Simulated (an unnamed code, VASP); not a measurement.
# Cross-check of Cu2O (Cuprite) between VASP and the unnamed code

Aim: how closely do two programs agree when they are given the same cell, functional and k mesh? The cell comes out of the VASP series on this material, whose earlier steps may have relaxed, scaled or displaced it; both programs get it as it stands.

Main program and level: unnamed code; plane waves, with VASP 6.6.1 beside it; band structure at PBEsol and single point at PBEsol.

## Step 1: Starting point

Symmetry: Pn-3m, No. 224, cubic system. Conventional cell: a = 4.233 Å, b = 4.233 Å, c = 4.233 Å, α = 90.00°, β = 90.00°, γ = 90.00°. Nearest to Cu lie 2 O at 1.83 Å. O has 4 Cu at 1.83 Å nearest. Farther neighbours and most contacts between anions are not listed.

## Step 2: unnamed code: band structure, PBEsol

The unnamed code runs on its default PAW (the set named soft_2) files.

The same path points are solved in both programs, so levels can be compared one by one.

Input file input.yaml:

```yaml
crystal:
  lattice:
    - [4.2328119204, 0.0, 0.0]
    - [0.0, 4.2328119204, 0.0]
    - [0.0, 0.0, 4.2328119204]
  atoms:
    - { symbol: Cu, position: [0.25, 0.25, 0.25] }
    - { symbol: Cu, position: [0.25, 0.75, 0.75] }
    - { symbol: Cu, position: [0.75, 0.75, 0.25] }
    - { symbol: Cu, position: [0.75, 0.25, 0.75] }
    - { symbol: O, position: [0.0, 0.0, 0.0] }
    - { symbol: O, position: [0.5, 0.5, 0.5] }
hamiltonian:
  xc: pbesol
  pseudopotentials: { kind: paw }
kpoints:
  mp_grid: { grid: [5, 5, 5] }
  band_path:
    path:
      - [0.0, 0.0, 0.0]
      - [0.0, 0.1, 0.0]
      - [0.0, 0.2, 0.0]
      - [0.0, 0.3, 0.0]
      - [0.0, 0.43333, 0.0]
      - [0.0, 0.5, 0.0]
      - [0.1, 0.5, 0.0]
      - [0.2, 0.5, 0.0]
      - [0.33333, 0.5, 0.0]
      - [0.43333, 0.5, 0.0]
      - [0.5, 0.5, 0.0]
      - [0.36667, 0.36667, 0.0]
      - [0.26667, 0.26667, 0.0]
      - [0.16667, 0.16667, 0.0]
      - [0.06667, 0.06667, 0.0]
      - [0.03333, 0.03333, 0.03333]
      - [0.13333, 0.13333, 0.13333]
      - [0.23333, 0.23333, 0.23333]
      - [0.33333, 0.33333, 0.33333]
      - [0.46667, 0.46667, 0.46667]
      - [0.46667, 0.5, 0.46667]
      - [0.36667, 0.5, 0.36667]
      - [0.23333, 0.5, 0.23333]
      - [0.13333, 0.5, 0.13333]
      - [0.03333, 0.5, 0.03333]
      - [0.5, 0.5, 0.03333]
      - [0.5, 0.5, 0.16667]
      - [0.5, 0.5, 0.26667]
      - [0.5, 0.5, 0.36667]
      - [0.5, 0.5, 0.5]
    npoints: 1
scf:
  occupations: { method: gaussian, width: 0.05 }
  n_extra_bands: 9
output:
  forces: true
  stress: true
  eigenvalues: true
  write_density: true
  write_potential: true
  elf: true
  volumetric_format: npy
```

Started as:

```bash
dft run input.yaml --threads 4 --pin off --max-ram 9216MiB --backend cpu --events-out ev --progress --plain --runs-dir out
```

Numbers of over 12 decimals in the logs are rounded to 6 here.

Log:

```text
scf.n_extra_bands = 9 over 44 filled bands (N_el = 88.0): the run solves 53 bands
Engine: dft, aarch64-unknown-linux-gnu
Pseudopotentials: kind: paw
Pseudopotential: Cu, paw, valence charge 19, recommended cutoff 420 eV (normal), Cu.paw
Pseudopotential: O, paw, valence charge 6, recommended cutoff 420 eV (normal), O.paw
Functional definition: PBEsol
  exchange = pbesol_x
  correlation = pbesol_c
Crystal: 6 atoms, lattice volume = 75.838 Å³
Basis set: ecut = 420 eV, 1503 PW (Γ), exchange–correlation on 60×60×60 points (8 copies of the dense FFT grid, shifted against one another)
Bands: 53, of which v1, the nominal top of the filled ones, is band 44 counted from 1 (43 counted from 0)
Symmetry: 48 space group operations
Space group: Pn-3m (ITA 224), of the structure as read, at distance tolerance 4.2e-5 Å
k-points: 10 of 125
Non-local potential: Cu, projectors of the file, l = 0: 3, l = 1: 2, l = 2: 3, l = 3: 1
Non-local potential: O, projectors of the file, l = 0: 2, l = 1: 2, l = 2: 1
PAW form: soft (Blöchl's): semilocal exchange-correlation on the pseudo side does not see the compensation charge
PAW frozen core: Cu, regenerated for the run's functional, and the local potential with it (the file was generated under x = pbe(κ = 0.804, μ = 0.219515), c = pbe(β = 0.066725))
PAW frozen core: O, regenerated for the run's functional, and the local potential with it (the file was generated under x = pbe(κ = 0.804, μ = 0.219515), c = pbe(β = 0.066725))
PAW one-centre angular grid: Cu, 590 points (default); XC on 64 Gauss nodes
PAW one-centre angular grid: O, 110 points (default); XC on 64 Gauss nodes
Initial density: superposition of atomic densities (neutral atoms: chi_scale 0, normalization atom), corrected by the library's trained network
Initial wavefunctions: pseudopotential atomic-orbital guess
Functional: x = pbesol(κ = 0.804, μ = 0.123457), c = pbesol(β = 0.046)
SCF iter   1: F=—  HF=-27473.987490 eV  |F-HF|=—  |Δ(HF+E_count)|=         —  Δρ=1.98e-2  dr2=1.96e-1  ethr=1.77e-3  ⟨swp⟩=6.0  Hψ=1920  notcnv=0  defer=1
preconditioner: auto → Resta (q_TF=auto, 2.797 Å⁻¹)  ε∞=11.2  [insulator: Δε(μ)=0.537 eV  Ē_g=10.015 eV  σ=0.050 eV  W_gap=1.00  n_scr=26 (ndim 8)  ℏωp=31.9 eV  f_vac=0.020  D(μ)=0.00/eV (n_scr^D=0)  ε∞_Penn≈11.2]
SCF iter   2: F=—  HF=-27473.954990 eV  |F-HF|=—  |Δ(HF+E_count)|=   3.25e-2  Δρ=9.65e-3  dr2=3.65e-2  ethr=2.22e-4  ⟨swp⟩=2.1  Hψ=933  notcnv=0  defer=34
SCF iter   3: F=—  HF=-27473.941359 eV  |F-HF|=—  |Δ(HF+E_count)|=   1.36e-2  Δρ=4.03e-3  dr2=8.26e-3  ethr=4.15e-5  ⟨swp⟩=2.0  Hψ=912  notcnv=0  defer=34
SCF iter   4: F=—  HF=-27473.940068 eV  |F-HF|=—  |Δ(HF+E_count)|=   1.29e-3  Δρ=1.43e-3  dr2=1.32e-3  ethr=9.39e-6  ⟨swp⟩=1.8  Hψ=554  notcnv=0  defer=34
SCF iter   5: F=—  HF=-27473.939896 eV  |F-HF|=—  |Δ(HF+E_count)|=   1.72e-4  Δρ=4.14e-4  dr2=7.31e-5  ethr=1.50e-6  ⟨swp⟩=2.1  Hψ=673  notcnv=0  defer=34
SCF iter   6: F=—  HF=-27473.939775 eV  |F-HF|=—  |Δ(HF+E_count)|=   1.21e-4  Δρ=1.42e-4  dr2=1.10e-5  ethr=8.31e-8  ⟨swp⟩=2.0  Hψ=755  notcnv=0  defer=34
SCF iter   7: F=—  HF=-27473.939774 eV  |F-HF|=—  |Δ(HF+E_count)|=   9.28e-7  Δρ=5.16e-5  dr2=1.51e-6  ethr=1.25e-8  ⟨swp⟩=1.4  Hψ=539  notcnv=0  defer=34
SCF iter   8: F=-27473.939774 eV  HF=-27473.939774 eV  |F-HF|=8.50e-9  |Δ(HF+E_count)|=   1.27e-7  Δρ=4.93e-6  dr2=1.66e-8  ethr=1.14e-10  ⟨swp⟩=10.3  Hψ=3599  notcnv=0
SCF 1 converged in 8 iterations: F = -27473.939774 eV  dr2 = 1.66e-8
  greatest PAW one-centre occupation: 1.000 electrons in one spin orbital (limit 2), on the Cu atom at site 3 (counted from 0), in its partial waves of l = 0
NSCF: frozen V_eff on 30 k-points
SCF converged after 8 iterations
Free energy (F): -27473.939774 eV
Harris-Foulkes:  -27473.939774 eV  (|F-HF|=8.50e-9)
Internal energy: -27473.939774 eV  (E = F + TS)
E sigma→0 (E₀):  -27473.939774 eV
Fermi energy:    11.441936 eV
--- Per-component energies (eV) ---
  E_band       = -1816.430037
  E_kinetic    = 1544.550348
  E_local      = -19598.906126  (includes V_loc(G=0)·N_el)
  E_nonlocal   = 1683.403582
  E_hartree    = 8542.741552
  E_xc         = -494.456691
  E_vxc        = -638.880871  (∫ρ·V_xc dr)
  E_paw        = -6823.228930  (= ΣΔE_a)
  E_vpaw       = -1892.104963  (= ΣTr[D̂ρ^β])
  E_aug_tail   = 0.005778  (compensation charges beyond the density's cutoff)
  E_ewald      = -12328.944673
  E_core_change = 0.895385  (= ΣΔE_core)
  E_smearing   = -0.000000  (= −TS)
  E_closure    = -0.000000  (closes the sum)
  Σ components = -27473.939774   (vs F -27473.939774, Δ=0.00e0)
--- Forces (eV/Å), atoms counted from 1 ---
  atom   1  Cu     0.00000000    -0.00000000    -0.00000000
  atom   2  Cu     0.00000000    -0.00000000     0.00000000
  atom   3  Cu     0.00000000    -0.00000000     0.00000000
  atom   4  Cu     0.00000000    -0.00000000    -0.00000000
  atom   5  O      0.00000000     0.00000000     0.00000000
  atom   6  O      0.00000000     0.00000000     0.00000000
  max |Σ_I F_I| component: 1.70e-28 eV/Å
--- Stress (GPa, compression-positive) ---
       -0.893321       0.000000       0.000000
        0.000000      -0.893321       0.000000
        0.000000       0.000000      -0.893321
  P = ⅓ Tr σ = -0.8933 GPa (-8.933 kbar)
--- Band table (eV; the first three rows and the last of 10) ---
  k-point 0: bands = [... 40 lower, 9.5730, 11.1680, 11.1680, 11.1680, 11.7109, 12.2450, 12.2450, 19.1482, ... 5 higher]
  k-point 1: bands = [... 40 lower, 9.5440, 10.0251, 11.0661, 11.0661, 12.0555, 12.8823, 13.4582, 18.5705, ... 5 higher]
  k-point 2: bands = [... 40 lower, 9.8481, 9.8481, 10.8192, 10.8192, 12.9396, 13.8125, 14.3729, 16.3706, ... 5 higher]
  k-point 9: bands = [... 40 lower, 10.1898, 10.2772, 10.4885, 10.4885, 13.5532, 13.7837, 13.7837, 15.4951, ... 5 higher]
```

It took 1.9 s on 4 threads of Arm Neoverse V1, shared host; peak memory 0.39 GiB; 6.7 s of CPU time.

## Step 3: VASP: band structure, PBEsol

The same cell, functional, mesh and smearing now go to VASP, with its own data sets and cutoff.

Lines of VASP's logs that name or quote its potential files are left out.

Input file INCAR:

```
SYSTEM = Cu2O
PREC = Accurate
ENCUT = 520
EDIFF = 1E-06
NELM = 100
ISMEAR = 0
SIGMA = 0.05
LREAL = .FALSE.
ALGO = Normal
GGA = PS
NBANDS = 44
LASPH = .TRUE.
LORBIT = 11
LWAVE = .FALSE.
LCHARG = .FALSE.
KPAR = 4
```

Input file POSCAR:

```
Cu2O
1.0
    4.2328119204      0.0000000000      0.0000000000
    0.0000000000      4.2328119204      0.0000000000
    0.0000000000      0.0000000000      4.2328119204
Cu O
4 2
Direct
    0.2500000000      0.2500000000      0.2500000000
    0.2500000000      0.7500000000      0.7500000000
    0.7500000000      0.7500000000      0.2500000000
    0.7500000000      0.2500000000      0.7500000000
    0.0000000000      0.0000000000      0.0000000000
    0.5000000000      0.5000000000      0.5000000000
```

Input file KPOINTS:

```
Automatic mesh
0
Gamma
5 5 5
0 0 0
```

Input file KPOINTS_OPT:

```
Line mode
16
Line-mode
Reciprocal
  0.00000000   0.00000000   0.00000000 GAMMA
  0.00000000   0.50000000   0.00000000 X

  0.00000000   0.50000000   0.00000000 X
  0.50000000   0.50000000   0.00000000 M

  0.50000000   0.50000000   0.00000000 M
  0.00000000   0.00000000   0.00000000 GAMMA

  0.00000000   0.00000000   0.00000000 GAMMA
  0.50000000   0.50000000   0.50000000 R

  0.50000000   0.50000000   0.50000000 R
  0.00000000   0.50000000   0.00000000 X

  0.50000000   0.50000000   0.00000000 M
  0.50000000   0.50000000   0.50000000 R
```

The projector-augmented-wave data sets are Cu and O (PBE family, release 64).

Started as:

```bash
mpirun -np 4 vasp_std
```

Log:

```text
[banner, memory and clock lines left out]
running    4 mpi-ranks, on    1 nodes
 distrk:  each k-point on    1 cores,    4 groups
 distr:  one band on    1 cores,    1 groups

 POSCAR found type information on POSCAR CuO
 POSCAR found :  2 types and       6 ions
|                                                                             |
|               ----> ADVICE to this user running VASP <----                  |
|                                                                             |
|     You enforced a specific xc type in the INCAR file but a different       |
|     [... a line on the potential file left out ...]
|     I HOPE YOU KNOW WHAT YOU ARE DOING!                                     |
|                                                                             |

 LDA part: xc-table for (Slater+PW92), standard interpolation
 POSCAR, INCAR and KPOINTS ok, starting setup
 FFT: planning ... GRIDC
 FFT: planning ... GRID_SOFT
 FFT: planning ... GRID
 WAVECAR not read
 entering main loop
       N       E                     dE             d eps       ncg     rms          rms(c)
DAV:   1     0.563877604154E+03    0.56388E+03   -0.23478E+04   892   0.201E+03
DAV:   2     0.686988343462E+02   -0.49518E+03   -0.45314E+03   880   0.411E+02
DAV:   3    -0.300892105323E+02   -0.98788E+02   -0.91873E+02   944   0.193E+02
DAV:   4    -0.362158288656E+02   -0.61266E+01   -0.60372E+01  1180   0.585E+01
DAV:   5    -0.362946519458E+02   -0.78823E-01   -0.78781E-01  1152   0.740E+00    0.194E+01
DAV:   6    -0.339285353430E+02    0.23661E+01   -0.44444E+01  1136   0.123E+02    0.134E+01
DAV:   7    -0.299768813056E+02    0.39517E+01   -0.12781E+01  1188   0.791E+01    0.280E+00
DAV:   8    -0.299953381441E+02   -0.18457E-01   -0.92240E-01  1220   0.586E+00    0.155E+00
DAV:   9    -0.299678224951E+02    0.27516E-01   -0.49524E-02  1132   0.257E+00    0.523E-01
DAV:  10    -0.299636078538E+02    0.42146E-02   -0.17792E-02  1232   0.196E+00    0.167E-01
DAV:  11    -0.299633932223E+02    0.21463E-03   -0.17458E-03  1276   0.488E-01    0.625E-02
DAV:  12    -0.299633277805E+02    0.65442E-04   -0.25850E-04  1168   0.168E-01    0.143E-02
DAV:  13    -0.299633285638E+02   -0.78329E-06   -0.47151E-05  1252   0.867E-02    0.616E-03
DAV:  14    -0.299633282586E+02    0.30515E-06   -0.44257E-06   908   0.308E-02
   1 F= -.29963328E+02 E0= -.29963328E+02  d E =-.798581E-16
 Start KPOINTS_OPT (optional k-point list driver)
k-point batch [1-10\96]
       N       E                     dE             ncg
DAV:   1     0.594317442925E+04    0.28087E+04      904
DAV:   2     0.123180745007E+04   -0.47114E+04      880
DAV:   3     0.385734220465E+03   -0.84607E+03      932
DAV:   4     0.334345882020E+03   -0.51388E+02     1164
DAV:   5     0.333641492622E+03   -0.70439E+00     1088
DAV:   6     0.333625247662E+03   -0.16245E-01     1152
DAV:   7     0.333624812290E+03   -0.43537E-03     1128
DAV:   8     0.333624791453E+03   -0.20837E-04     1040
DAV:   9     0.333624790732E+03   -0.72083E-06      736
[...]
k-point batch [91-96\96]
       N       E                     dE             ncg
DAV:   1     0.114270325035E+05   -0.83230E+04      532
DAV:   2     0.856675334642E+04   -0.28603E+04      528
DAV:   3     0.802751632116E+04   -0.53924E+03      564
DAV:   4     0.799856679560E+04   -0.28950E+02      704
DAV:   5     0.799814217819E+04   -0.42462E+00      640
DAV:   6     0.799813189575E+04   -0.10282E-01      672
DAV:   7     0.799813151288E+04   -0.38287E-03      648
DAV:   8     0.799813149316E+04   -0.19725E-04      580
DAV:   9     0.799813149202E+04   -0.11363E-05      488
DAV:  10     0.799813149191E+04   -0.11202E-06      360
```

Parts of OUTCAR (step 3):

```text
ion  position               nearest neighbor table
   1  0.250  0.250  0.250-   5 1.83   6 1.83
   2  0.250  0.750  0.750-   5 1.83   6 1.83
   3  0.750  0.750  0.250-   5 1.83   6 1.83
   4  0.750  0.250  0.750-   5 1.83   6 1.83
   5  0.000  0.000  0.000-   1 1.83   2 1.83   3 1.83   4 1.83
   6  0.500  0.500  0.500-   1 1.83   2 1.83   3 1.83   4 1.83

  LATTYP: Found a simple cubic cell.
 ALAT       =     4.2328119204

 Subroutine GETGRP returns: Found 48 space group operations
 (whereof 24 operations were pure point group operations)

The static configuration has the point symmetry T_d .
 The point group associated with its full space group is O_h .

 Found     10 irreducible k-points:

   k-points           NKPTS =     10   k-points in BZ     NKDIM =     10   number of bands    NBANDS=     44

   dimension x,y,z NGX =    32 NGY =   32 NGZ =   32
   dimension x,y,z NGXF=    64 NGYF=   64 NGZF=   64

   ENCUT  =  520.0 eV  38.22 Ry    6.18 a.u.   7.87  7.87  7.87*2*pi/ulx,y,z

   NELECT =      56.0000    total number of electrons

 k-points in reciprocal lattice and weights: Automatic mesh
   0.00000000  0.00000000  0.00000000       0.008
   0.20000000  0.00000000  0.00000000       0.048
   0.40000000  0.00000000  0.00000000       0.048
   0.20000000  0.20000000  0.00000000       0.096
   0.40000000  0.20000000  0.00000000       0.192
   0.40000000  0.40000000  0.00000000       0.096
   0.20000000  0.20000000  0.20000000       0.064
   0.40000000  0.20000000  0.20000000       0.192
   0.40000000  0.40000000  0.20000000       0.192
   0.40000000  0.40000000  0.40000000       0.064

 average (electrostatic) potential at core
       1 -65.7637       2 -65.7637       3 -65.7637       4 -65.7637       5 -71.8841
       6 -71.8841

 E-fermi :   5.1067

 k-point     1 :       0.0000    0.0000    0.0000
  band No.  band energies     occupation
    ...
     24       3.2141      2.00000
     25       3.2141      2.00000
     26       4.8264      2.00000
     27       4.8264      2.00000
     28       4.8264      2.00000
     29       5.3754      0.00000
     30       5.9402      0.00000
     31       5.9402      0.00000
     32      12.8456      0.00000
     33      12.8456      0.00000
    ...

 k-point     2 :       0.2000    0.0000    0.0000
  band No.  band energies     occupation
    ...
     24       3.1904      2.00000
     25       3.1904      2.00000
     26       3.6952      2.00000
     27       4.7252      2.00000
     28       4.7252      2.00000
     29       5.7226      0.00000
     30       6.5720      0.00000
     31       7.1394      0.00000
     32      12.2666      0.00000
     33      12.4072      0.00000
    ...

 k-point     3 :       0.4000    0.0000    0.0000
  band No.  band energies     occupation
    ...
     24       3.1012      2.00000
     25       3.5071      2.00000
     26       3.5071      2.00000
     27       4.4794      2.00000
     28       4.4794      2.00000
     29       6.6119      0.00000
     30       7.4894      0.00000
     31       8.0582      0.00000
     32      10.0558      0.00000
     33      12.3628      0.00000
    ...

  Total        0.0107435      0.0107435      0.0107435      0.0000000      0.0000000      0.0000000
  in kB        0.2269702      0.2269702      0.2269702      0.0000000      0.0000000      0.0000000
  external PRESSURE =       0.2269702 kB  Pullay stress =       0.0000000 kB

  energy-cutoff  :      520.00
  volume of cell :       75.84
      direct lattice vectors                 reciprocal lattice vectors
     4.232811920  0.000000000  0.000000000     0.236249571  0.000000000  0.000000000
     0.000000000  4.232811920  0.000000000     0.000000000  0.236249571  0.000000000
     0.000000000  0.000000000  4.232811920     0.000000000  0.000000000  0.236249571

 POSITION                                       TOTAL-FORCE (eV/Angst)
 -----------------------------------------------------------------------------------
      1.05820      1.05820      1.05820        -0.000000     -0.000000      0.000000
      1.05820      3.17461      3.17461        -0.000000      0.000000     -0.000000
      3.17461      3.17461      1.05820         0.000000      0.000000     -0.000000
      3.17461      1.05820      3.17461        -0.000000     -0.000000      0.000000
      0.00000      0.00000      0.00000        -0.000000      0.000000     -0.000000
      2.11641      2.11641      2.11641        -0.000000     -0.000000     -0.000000
 -----------------------------------------------------------------------------------
    total drift:                               -0.000000      0.000000      0.000000

  FREE ENERGIE OF THE ION-ELECTRON SYSTEM (eV)
  ---------------------------------------------------
  free  energy   TOTEN  =       -29.9633282586 eV

  energy  without entropy=      -29.9633282586  energy(sigma->0) =      -29.96332826

 total charge
# of ion       s       p       d       tot
------------------------------------------
    1        0.435   0.344   9.224  10.003
    2        0.435   0.344   9.224  10.003
    3        0.435   0.344   9.224  10.003
    4        0.435   0.344   9.224  10.003
    5        1.539   3.478   0.000   5.016
    6        1.539   3.478   0.000   5.016
--------------------------------------------------
tot          4.818   8.331  36.895  50.043

[... 3 further parts left out ...]
```

The run ends at a pressure of 0.02 GPa.

## Step 4: Side by side

Known differences besides the PAW data sets themselves: the data sets hold 88 valence electrons in the unnamed code (default PAW (the set named soft_2) files) and 56 in VASP; the cutoff is 420 eV in the unnamed code and 520 eV in VASP; the unnamed code makes its cores anew for this functional, VASP keeps those of its PBE data sets. Total energies have different zeros and are not compared.

Both answers:

```
                     quantity  unnamed  VASP  difference
               pressure (GPa)   -0.89   0.02       -0.92
gap over the path points (eV)   0.543  0.549      -0.006
```

Levels at points of the path, from each program's valence-band top (eV; 4 filled, then empty):

```
k (reciprocal lattice)                                 unnamed                                    VASP
     0.000 0.000 0.000     -1.59 0.00 0.00 0.00 0.54 1.08 1.08     -1.61 0.00 0.00 0.00 0.55 1.11 1.11
     0.000 0.100 0.000  -1.61 -0.47 -0.03 -0.03 0.63 1.25 1.58  -1.62 -0.46 -0.03 -0.03 0.64 1.28 1.61
     0.000 0.200 0.000  -1.62 -1.14 -0.10 -0.10 0.89 1.71 2.29  -1.64 -1.13 -0.10 -0.10 0.90 1.75 2.31
     0.000 0.300 0.000  -1.51 -1.51 -0.22 -0.22 1.28 2.38 2.70  -1.51 -1.51 -0.22 -0.22 1.30 2.41 2.72
     0.000 0.433 0.000  -1.27 -1.27 -0.38 -0.38 1.94 2.54 3.51  -1.27 -1.27 -0.38 -0.38 1.96 2.56 3.53
     0.000 0.500 0.000  -1.23 -1.23 -0.41 -0.41 2.27 2.27 4.15  -1.23 -1.23 -0.41 -0.41 2.28 2.28 4.18
     0.100 0.500 0.000  -1.24 -1.24 -0.45 -0.45 2.29 2.29 4.07  -1.24 -1.24 -0.44 -0.44 2.30 2.30 4.10
     0.200 0.500 0.000  -1.27 -1.27 -0.52 -0.52 2.27 2.27 3.92  -1.27 -1.27 -0.52 -0.52 2.29 2.29 3.94
     0.333 0.500 0.000  -1.28 -1.28 -0.62 -0.62 2.07 2.07 3.83  -1.28 -1.28 -0.62 -0.62 2.09 2.09 3.85
     0.433 0.500 0.000  -1.25 -1.25 -0.67 -0.67 1.90 1.90 3.84  -1.25 -1.25 -0.67 -0.67 1.92 1.92 3.86
```

Among the levels compared (up to four filled and three empty ones at each point), filled levels agree within 17 meV and empty ones within 36 meV. The unnamed code's pressure holds a Pulay correction of 0.41 GPa; VASP's holds none.

(Continued in part 2 of 2.)

[Lines on the potential files, build, host, timing and source positions are cut from VASP's logs without a mark.]

[Logs are printed without paths, hosts, clocks, repeated set-up lines and the standing remarks that a program may print on its own settings, such as how far it seeks lower states.]

[Hosts, paths, dates, database ids (printed as entryN), source tags and the programs' standing remarks are cut or masked in the printed files.]
